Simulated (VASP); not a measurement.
## NiPS3: structure and properties in VASP

Aim: relax NiPS3 with PBEsol + D3(BJ) + U, compute its properties on that cell and hold them against experiment. The steps: relaxing cell and atoms (PBEsol + D3(BJ) + U), second relaxation, single point with fields (PBEsol + D3(BJ) + U), band structure (PBEsol + D3(BJ) + U), total and projected DOS (PBEsol + D3(BJ) + U), optical spectrum (PBEsol + D3(BJ) + U) and vibrations at Γ (PBEsol + D3(BJ) + U). Left out of this account: 1 further run (relaxation: it shows nothing beyond the runs told). The start is a computed cell from the Materials Project.

Method: PBEsol with D3(BJ), DFT+U (Ni d 4 eV), spin-polarised from a ferromagnetic start; plane waves and PAW (Ni, P, S), in VASP 6.6.1.

Experimental background.

“Quasi-2D magnetic correlations in Ni2P2S6 probed by 31P NMR” (2020, arxiv:2004.05403) reports for Ni2P2S6, monoclinic layered, by single-crystal XRD (chemical vapour transport crystal with stacking faults, 293 K): lattice constant a 5.8165 ± 0.0007 Å [room-temperature cell; refinement shows partial Ni and P site occupancies, linked to …]; lattice constant b 10.0737 ± 0.0012 Å [room-temperature cell; refinement shows partial Ni and P site occupancies, linked to …]; lattice constant c 6.6213 ± 0.0008 Å [room-temperature cell; refinement shows partial Ni and P site occupancies, linked to …].

“Spin wave Hamiltonian and anomalous scattering in NiPS3” (2023, arxiv:2302.07242) quotes from earlier work for NiPS3, monoclinic layered honeycomb (bulk crystal): moment of Ni (static ordered moment per Ni) 1.05 μB [Literature value quoted in discussion; moment reduced by quantum fluctuations].

This is a report of a sequence of runs, with most program output left out.

### 1. Set-up

Before any relaxation, the start is as follows. Symmetry: C2/m, No. 12, monoclinic system. Conventional cell: a = 5.820 Å, b = 10.084 Å, c = 6.896 Å, α = 90.00°, β = 106.22°, γ = 90.00°. Ni has 6 S at 2.43 to 2.44 Å nearest. P has 3 S at 2.06 Å and 1 P at 2.18 Å nearest. S has 1 P at 2.06 Å and 2 Ni at 2.43 to 2.44 Å nearest. Nearest to S lie 1 P at 2.06 Å and 2 Ni at 2.44 Å. Farther neighbours and most contacts between anions are not listed.

As a file:

```cif
data_structure
_symmetry_space_group_name_H-M 'C2/m'
_symmetry_Int_Tables_number 12
_cell_length_a 5.8195
_cell_length_b 10.0840
_cell_length_c 6.8959
_cell_angle_alpha 90.000
_cell_angle_beta 106.221
_cell_angle_gamma 90.000
_cell_volume 388.58
loop_
_atom_site_label
_atom_site_type_symbol
_atom_site_symmetry_multiplicity
_atom_site_Wyckoff_symbol
_atom_site_fract_x
_atom_site_fract_y
_atom_site_fract_z
_atom_site_occupancy
Ni1 Ni 4 g 0.50000 0.16687 0.00000 1
P1 P 4 i 0.05521 0.00000 0.16488 1
S1 S 8 j 0.24917 0.17288 0.22923 1
S2 S 4 i 0.26952 0.00000 0.77065 1
```

### 2. Relaxing cell and atoms (PBEsol + D3(BJ) + U)

Properties are meant for the cell that this level of theory prefers, so cell and atoms are relaxed first (ISIF = 3) until forces and stress are small; EDIFFG sets the threshold. PBEsol restores the gradient expansion of exchange and is tuned for the cells of solids. A dispersion term adds the long-range attraction that semilocal functionals lack. D3 with Becke-Johnson damping keeps a finite attraction at short range. A Hubbard U penalises fractional filling of the localised shell, which semilocal functionals favour.

INCAR reads:

```
SYSTEM = NiPS3
PREC = Accurate
ENCUT = 400
EDIFF = 1E-06
NELM = 100
ISMEAR = 0
SIGMA = 0.05
LREAL = .FALSE.
ALGO = Normal
GGA = PS
IVDW = 12
NBANDS = 48
ISPIN = 2
MAGMOM = 1 1 0 0 0 0 0 0 0 0
LDAU = .TRUE.
LDAUTYPE = 2
LDAUL = 2 -1 -1
LDAUU = 4 0 0
LDAUJ = 0 0 0
LDAUPRINT = 1
LASPH = .TRUE.
LMAXMIX = 4
LORBIT = 11
LWAVE = .FALSE.
LCHARG = .FALSE.
KPAR = 8
IBRION = 2
NSW = 60
ISIF = 3
EDIFFG = -0.01
```

POSCAR reads:

```
NiPS3
1.0
    2.9097750000     -5.0420210000      0.0000000000
    2.9097750000      5.0420210000      0.0000000000
   -1.9263320000      0.0000000000      6.6214300000
Ni P S
2 2 6
Direct
    0.3331320000      0.6668680000      0.0000000000
    0.6668680000      0.3331320000      0.0000000000
    0.0552140000      0.0552140000      0.1648810000
    0.9447860000      0.9447860000      0.8351190000
    0.0762910000      0.4220480000      0.2292310000
    0.5779520000      0.9237090000      0.7707690000
    0.2695210000      0.2695210000      0.7706540000
    0.7304790000      0.7304790000      0.2293460000
    0.4220480000      0.0762910000      0.2292310000
    0.9237090000      0.5779520000      0.7707690000
```

KPOINTS reads:

```
Automatic mesh
0
Gamma
5 5 4
0 0 0
```

The projector-augmented-wave data sets are Ni, P and S (PBE family, release 64).

Run with:

```sh
$ mpirun -np 8 vasp_std
```

The job ended after 11 min (8 MPI ranks of Intel Xeon 6975P-C (Granite Rapids), shared host; peak memory 4.6 GiB; 86 min of CPU time).

The magnetic state follows from one typed start and may not be the lowest. Experiment finds antiferromagnetic order in this phase (below 156 K, arxiv:2004.05403), so this ferromagnetic run describes another state. The gap is read on the k-mesh alone, so it is an upper bound where the band edges lie off the mesh. Direct gaps are counted within one spin. The valence top and the conduction bottom belong to opposite spins. The PAW data sets were made with PBE, which is usual practice but a small mismatch for other functionals. After so large a change of volume the plane waves of the start cell no longer fit, so the final stress carries a basis-set error. The run keeps the 4 symmetry operations of its start, so it cannot find a distortion of lower symmetry.

Step by step (22 of 25):

```
step  energy less that of the first step (eV)  largest force (eV/Å)  pressure (GPa)  volume (Å³)
   1                                   0.0000                0.3075           -4.03       194.29
   2                                  -0.0548                0.8481            3.02       180.86
   3                                  -0.1139                0.4241           -0.19       186.27
   4                                  -0.1494                0.4494           -0.17       184.02
   6                                  -0.1784                0.6186           -0.17       181.14
   7                                  -0.2045                0.2142           -0.10       177.78
   8                                  -0.2200                0.2000           -0.09       177.07
   9                                  -0.2614                0.1632            0.00       174.91
  10                                  -0.3147                0.2158            0.33       170.54
  11                                  -0.2148                0.4252            2.00       161.60
  12                                  -0.3190                0.1797            0.70       169.06
  14                                  -0.3251                0.0697           -0.17       169.63
  15                                  -0.3273                0.0068           -0.17       169.33
  16                                  -0.3273                0.0086           -0.18       169.31
  17                                  -0.3272                0.0375            0.22       168.66
  18                                  -0.3274                0.0197            0.00       169.02
  19                                  -0.3275                0.0252            0.03       168.91
  20                                  -0.3275                0.0255            0.04       168.91
  22                                  -0.3275                0.0102           -0.03       168.94
  23                                  -0.3275                0.0199            0.01       168.87
  24                                  -0.3276                0.0125            0.01       168.89
  25                                  -0.3276                0.0080           -0.04       168.90
```

```csv
cell as run,before,after,change
a (Å),5.821,5.691,-2.2 %
b (Å),5.821,5.691,-2.2 %
c (Å),6.896,6.312,-8.5 %
α (°),98.03,98.62,+0.6 %
β (°),98.03,98.62,+0.6 %
γ (°),120.02,119.99,-0.0 %
volume (Å³/atom),19.43,16.89,-13.1 %
```

The atoms that moved most (Å, as changes of fractional coordinates times the final cell):

```
atom      dx      dy      dz  length
  S6  -0.013   0.019  -0.137   0.139
 S10  -0.013  -0.019  -0.137   0.139
  S9   0.013  -0.019   0.137   0.139
  S5   0.013   0.019   0.137   0.139
  S8  -0.015   0.000   0.138   0.139
  S7   0.015   0.000  -0.138   0.139
  P3   0.006   0.000   0.085   0.086
  P4  -0.006   0.000  -0.085   0.086
```

The relaxed structure:

```xyz
10
Lattice="2.8456 -4.9282 -0.0017 2.8456 4.9282 -0.0017 -1.8878 0.0000 6.0230" Properties=species:S:1:pos:R:3 pbc="T T T"
Ni    2.8456    1.6465   -0.0017
Ni    2.8456   -1.6465   -0.0017
P     0.0092    0.0000    1.0782
P     3.7942    0.0000    4.9414
S     0.9986    1.7228    1.5170
S     2.8047    1.7228    4.5026
S     0.0939    0.0000    4.5025
S     3.7094    0.0000    1.5171
S     0.9986   -1.7228    1.5170
S     2.8047   -1.7228    4.5026
```

This step gave:

```
electrons                                         : 66
bands                                             : 48
irreducible k-points                              : 33
symmetry operations                               : 4
free energy (TOTEN)                               : -52.1128 eV
Fermi energy                                      : 6.442 eV
pressure                                          : -0.04023 GPa
moment of the cell, from the last line of the log : 4 μB
metallic                                          : no
valence top at k                                  : 0.4, 0.4, 0.25
conduction bottom at k                            : 0.2, 0.2, 0.5
least direct gap on the k-mesh, within one spin   : 1.804 eV
SCF cycles over all ionic steps                   : 227
gap on the k-mesh                                 : 0.6763 eV
```

Spin moment in the PAW sphere by atom:

```csv
atom,spin moment in the PAW sphere (μB)
Ni1,1.39
Ni2,1.39
P3,0.01
P4,0.01
S5,0.12
S6,0.12
S7,0.12
S8,0.12
S9,0.12
S10,0.12
```

It ends with a largest force of 0.008 eV/Å and a pressure of -0.04 GPa.

### 3. Second relaxation

A relaxation keeps the plane waves of the cell it began with, so it is repeated from the new cell, on a basis made for it.

INCAR is that of step 2.

POSCAR reads:

```
NiPS3
1.0
    2.8455955645     -4.9282173603     -0.0016828978
    2.8455955645      4.9282173603     -0.0016828978
   -1.8878334336      0.0000000000      6.0229634110
Ni P S
2 2 6
Direct
    0.3329483198      0.6670516802      0.0000000000
    0.6670516802      0.3329483198      0.0000000000
    0.0610074300      0.0610074300      0.1790558962
    0.9389925700      0.9389925700      0.8209441038
    0.0842750551      0.4338473891      0.2520101289
    0.5661526109      0.9157249449      0.7479898711
    0.2645260399      0.2645260399      0.7476977365
    0.7354739601      0.7354739601      0.2523022635
    0.4338473891      0.0842750551      0.2520101289
    0.9157249449      0.5661526109      0.7479898711
```

KPOINTS is that of step 2.

Run with:

```sh
$ mpirun -np 8 vasp_std
```

Run time: 4.3 min. Hardware: 8 MPI ranks; peak memory 4.2 GiB.

Step by step:

| step | energy less that of the first step (eV) | largest force (eV/Å) | pressure (GPa) | volume (Å³) |
| --- | --- | --- | --- | --- |
| 1 | 0.0000 | 0.0081 | -0.09 | 168.90 |
| 2 | -0.0001 | 0.0200 | 0.03 | 168.67 |
| 3 | -0.0001 | 0.0163 | 0.07 | 168.70 |
| 4 | -0.0001 | 0.0101 | -0.02 | 168.77 |
| 5 | -0.0001 | 0.0120 | -0.05 | 168.74 |
| 6 | -0.0001 | 0.0143 | -0.03 | 168.72 |
| 7 | -0.0001 | 0.0151 | 0.03 | 168.71 |
| 8 | -0.0001 | 0.0182 | 0.01 | 168.65 |
| 9 | -0.0002 | 0.0247 | -0.06 | 168.54 |
| 10 | -0.0002 | 0.0172 | -0.03 | 168.49 |
| 11 | -0.0002 | 0.0112 | 0.05 | 168.38 |
| 12 | -0.0002 | 0.0121 | 0.04 | 168.41 |
| 13 | -0.0002 | 0.0125 | -0.02 | 168.45 |
| 14 | -0.0002 | 0.0116 | -0.05 | 168.42 |
| 15 | -0.0002 | 0.0108 | 0.01 | 168.41 |
| 16 | -0.0002 | 0.0101 | 0.01 | 168.42 |
| 17 | -0.0002 | 0.0062 | -0.02 | 168.45 |

```csv
cell as run,before,after,change
a (Å),5.691,5.690,-0.0 %
b (Å),5.691,5.690,-0.0 %
c (Å),6.312,6.300,-0.2 %
α (°),98.62,98.66,+0.0 %
β (°),98.62,98.66,+0.0 %
volume (Å³/atom),16.89,16.85,-0.3 %
```

The relaxed structure:

```xyz
10
Lattice="2.8454 -4.9274 -0.0029 2.8454 4.9274 -0.0029 -1.8902 0.0000 6.0094" Properties=species:S:1:pos:R:3 pbc="T T T"
Ni    2.8454    1.6464   -0.0029
Ni    2.8454   -1.6464   -0.0029
P     0.0099    0.0000    1.0780
P     3.7907    0.0000    4.9256
S     0.9994    1.7229    1.5157
S     2.8011    1.7229    4.4879
S     0.0910    0.0000    4.4892
S     3.7095    0.0000    1.5144
S     0.9994   -1.7229    1.5157
S     2.8011   -1.7229    4.4879
```

Numbers from this step:

```yaml
free_energy_toten: -52.0891 eV
fermi_energy: 6.485 eV
pressure: -0.02368 GPa
least_direct_gap_on_the_k_mesh_within_one_spin: 1.802 eV
scf_cycles_over_all_ionic_steps: 96
gap_on_the_k_mesh: 0.6728 eV
```

It ends with a largest force of 0.006 eV/Å and a pressure of -0.02 GPa.

### 4. Single point with fields (PBEsol + D3(BJ) + U)

A single point on the relaxed cell gives a clean self-consistent state, with density, ELF and potential written out.

Changes to INCAR since step 3:

```diff
@@ -24,7 +24,5 @@
 LWAVE = .FALSE.
-LCHARG = .FALSE.
-KPAR = 8
-IBRION = 2
-NSW = 60
-ISIF = 3
-EDIFFG = -0.01
+LCHARG = .TRUE.
+ISIF = 2
+LELF = .TRUE.
+LVHAR = .TRUE.
```

POSCAR reads:

```
NiPS3
1.0
    2.8453685117     -4.9274063085     -0.0028775339
    2.8453685117      4.9274063085     -0.0028775339
   -1.8902062692      0.0000000000      6.0093561760
Ni P S
2 2 6
Direct
    0.3329366591      0.6670633409      0.0000000000
    0.6670633409      0.3329366591      0.0000000000
    0.0613380312      0.0613380312      0.1794464306
    0.9386619688      0.9386619688      0.8205535694
    0.0846527377      0.4343018922      0.2524713708
    0.5656981078      0.9153472623      0.7475286292
    0.2642063195      0.2642063195      0.7472822922
    0.7357936805      0.7357936805      0.2527177078
    0.4343018922      0.0846527377      0.2524713708
    0.9153472623      0.5656981078      0.7475286292
```

KPOINTS is that of step 3.

Run with:

```sh
$ mpirun -np 8 vasp_std
```

Elapsed: 42 s, on 8 MPI ranks; peak memory 1.5 GiB.

With spin, VASP writes an ELF for each channel.

This step gave:

| Property | Result |
| --- | --- |
| SCF cycles | 17 |
| free energy (TOTEN) | -52.0885 eV |
| pressure | -0.008769 GPa |
| moment of the cell, from the last line of the log | 4.000 μB |
| least direct gap on the k-mesh, within one spin | 1.801 eV |
| gap on the k-mesh | 0.6726 eV |

Valence electrons inside each PAW sphere by angular momentum. Sphere charges, by row:

```
atom  s (e)  p (e)  d (e)  tot (e)
 Ni1  0.389  0.458  8.317    9.164
 Ni2  0.389  0.458  8.317    9.164
  P3  0.994  1.445      0    2.439
  P4  0.994  1.445      0    2.439
  S5  1.357  2.341      0    3.698
  S6  1.357  2.341      0    3.698
  S7  1.354  2.345      0    3.699
  S8  1.354  2.345      0    3.699
  S9  1.357  2.341      0    3.698
 S10  1.357  2.341      0    3.698
```

Spin density in the ac plane of the cell as run, not the conventional one, at fractional y = 0.061, with atoms of P and S within 0.2 Å of it.

Ten even steps from '0' (-0.003 e/Å³) to '9' (0.052 e/Å³), each cell a mean:
```
1100000000011101
1111000000132111
0012100001464211
0023310013785221
2235421025884222
2345321013543212
2233210011221111
1111110001111011
1111111100000011
1111122210000111
2222245310001111
3432356211111122
2321131143101122
0000269973100111
1001379731000111
1111233100000001
1100000000000001
```
Columns run along a (5.7 Å), rows up along c (6.3 Å). Atoms in or near the plane, at fractional coordinates: P at (0.06, 0.18), S at (0.43, 0.25).

ELF of down spins in the ac plane of the cell as run, not the conventional one, at fractional y = 0.061, with atoms of P and S within 0.2 Å of it. It is the smooth field of the valence electrons, not physical close to the nuclei.

Ten even steps from '0' (0.02) to '9' (0.93), each cell a mean:
```
9852001113542247
6753111147875556
7875321379987665
8986531379987666
8887631379986446
6777620278874224
4677510136642001
1344200001100000
0000002321000000
1000258986200000
3334589998400012
6667887898400135
5479974587300146
3269875786200245
4467778874100145
8875457642000147
9962123211110137
```
Columns run along a (5.7 Å), rows up along c (6.3 Å). Atoms in or near the plane, at fractional coordinates: P at (0.06, 0.18), S at (0.43, 0.25).

Valence density in the ac plane of the cell as run, not the conventional one, at fractional y = 0.061, with atoms of P and S within 0.2 Å of it. It is the smooth field of the valence electrons, not physical close to the nuclei.

Values in e/Å³, 17 rows by 16 columns, each cell a mean:
```
 0.7  0.6  0.4  0.2  0.1  0.1  0.1  0.1  0.2  0.2  0.3  0.2  0.2  0.2  0.3  0.5
 0.7  0.7  0.5  0.3  0.1  0.1  0.1  0.2  0.3  0.5  0.6  0.5  0.4  0.3  0.4  0.6
 0.7  0.8  0.6  0.4  0.2  0.1  0.1  0.2  0.4  0.8  0.9  0.8  0.6  0.5  0.5  0.6
 0.8  0.9  0.8  0.5  0.3  0.2  0.1  0.2  0.5  0.9  1.1  0.9  0.6  0.5  0.5  0.6
 0.6  0.8  0.7  0.5  0.3  0.2  0.1  0.2  0.4  0.8  0.9  0.7  0.4  0.3  0.3  0.4
 0.4  0.5  0.5  0.4  0.3  0.1  0.1  0.1  0.3  0.4  0.5  0.4  0.2  0.1  0.2  0.2
 0.2  0.3  0.3  0.2  0.1  0.1  0.1  0.1  0.1  0.2  0.2  0.1  0.1  0.1  0.1  0.1
 0.1  0.1  0.1  0.1  0.1  0.0  0.0  0.1  0.1  0.1  0.1  0.0  0.0  0.0  0.0  0.1
 0.1  0.1  0.1  0.1  0.1  0.1  0.1  0.1  0.1  0.1  0.0  0.0  0.0  0.0  0.0  0.1
 0.1  0.1  0.1  0.1  0.1  0.2  0.3  0.4  0.3  0.2  0.1  0.0  0.0  0.0  0.1  0.1
 0.2  0.2  0.2  0.2  0.3  0.5  0.8  0.9  0.7  0.4  0.1  0.1  0.0  0.1  0.1  0.2
 0.5  0.5  0.5  0.5  0.6  1.0  0.9  0.9  1.0  0.6  0.2  0.1  0.1  0.1  0.2  0.3
 0.5  0.4  0.6  0.9  1.0  1.1  0.4  0.4  0.9  0.6  0.2  0.1  0.1  0.1  0.3  0.6
 0.2 -0.1  0.6  0.9  1.0  1.1  0.8  0.9  0.9  0.5  0.2  0.1  0.1  0.2  0.4  0.6
 0.4  0.3  0.6  0.7  0.6  0.8  0.9  0.9  0.6  0.3  0.1  0.1  0.1  0.2  0.4  0.6
 0.8  0.8  0.6  0.4  0.3  0.4  0.4  0.4  0.3  0.2  0.1  0.1  0.1  0.1  0.3  0.6
 0.8  0.7  0.4  0.2  0.1  0.1  0.2  0.2  0.2  0.2  0.1  0.1  0.1  0.1  0.3  0.5
```
Columns run along a (5.7 Å), rows up along c (6.3 Å). Atoms in or near the plane, at fractional coordinates: P at (0.06, 0.18), S at (0.43, 0.25).

In this run the pressure is -0.01 GPa, small enough to go on.

(Continued in part 2 of 2.)

[Lines on the potential files, build, host, timing and source positions are cut from VASP's logs without a mark.]

[Logs are printed without paths, hosts, clocks, repeated set-up lines and the standing remarks that a program may print on its own settings, such as how far it seeks lower states.]

[Hosts, paths, dates, database ids (printed as entryN), source tags and the programs' standing remarks are cut or masked in the printed files.]

[A measured line is paired with the nearest computed mode of its activity, which favours agreement.]

[In band tables of VASP the shares of atoms and orbitals are scaled to a sum of 1 inside the atoms' spheres.]
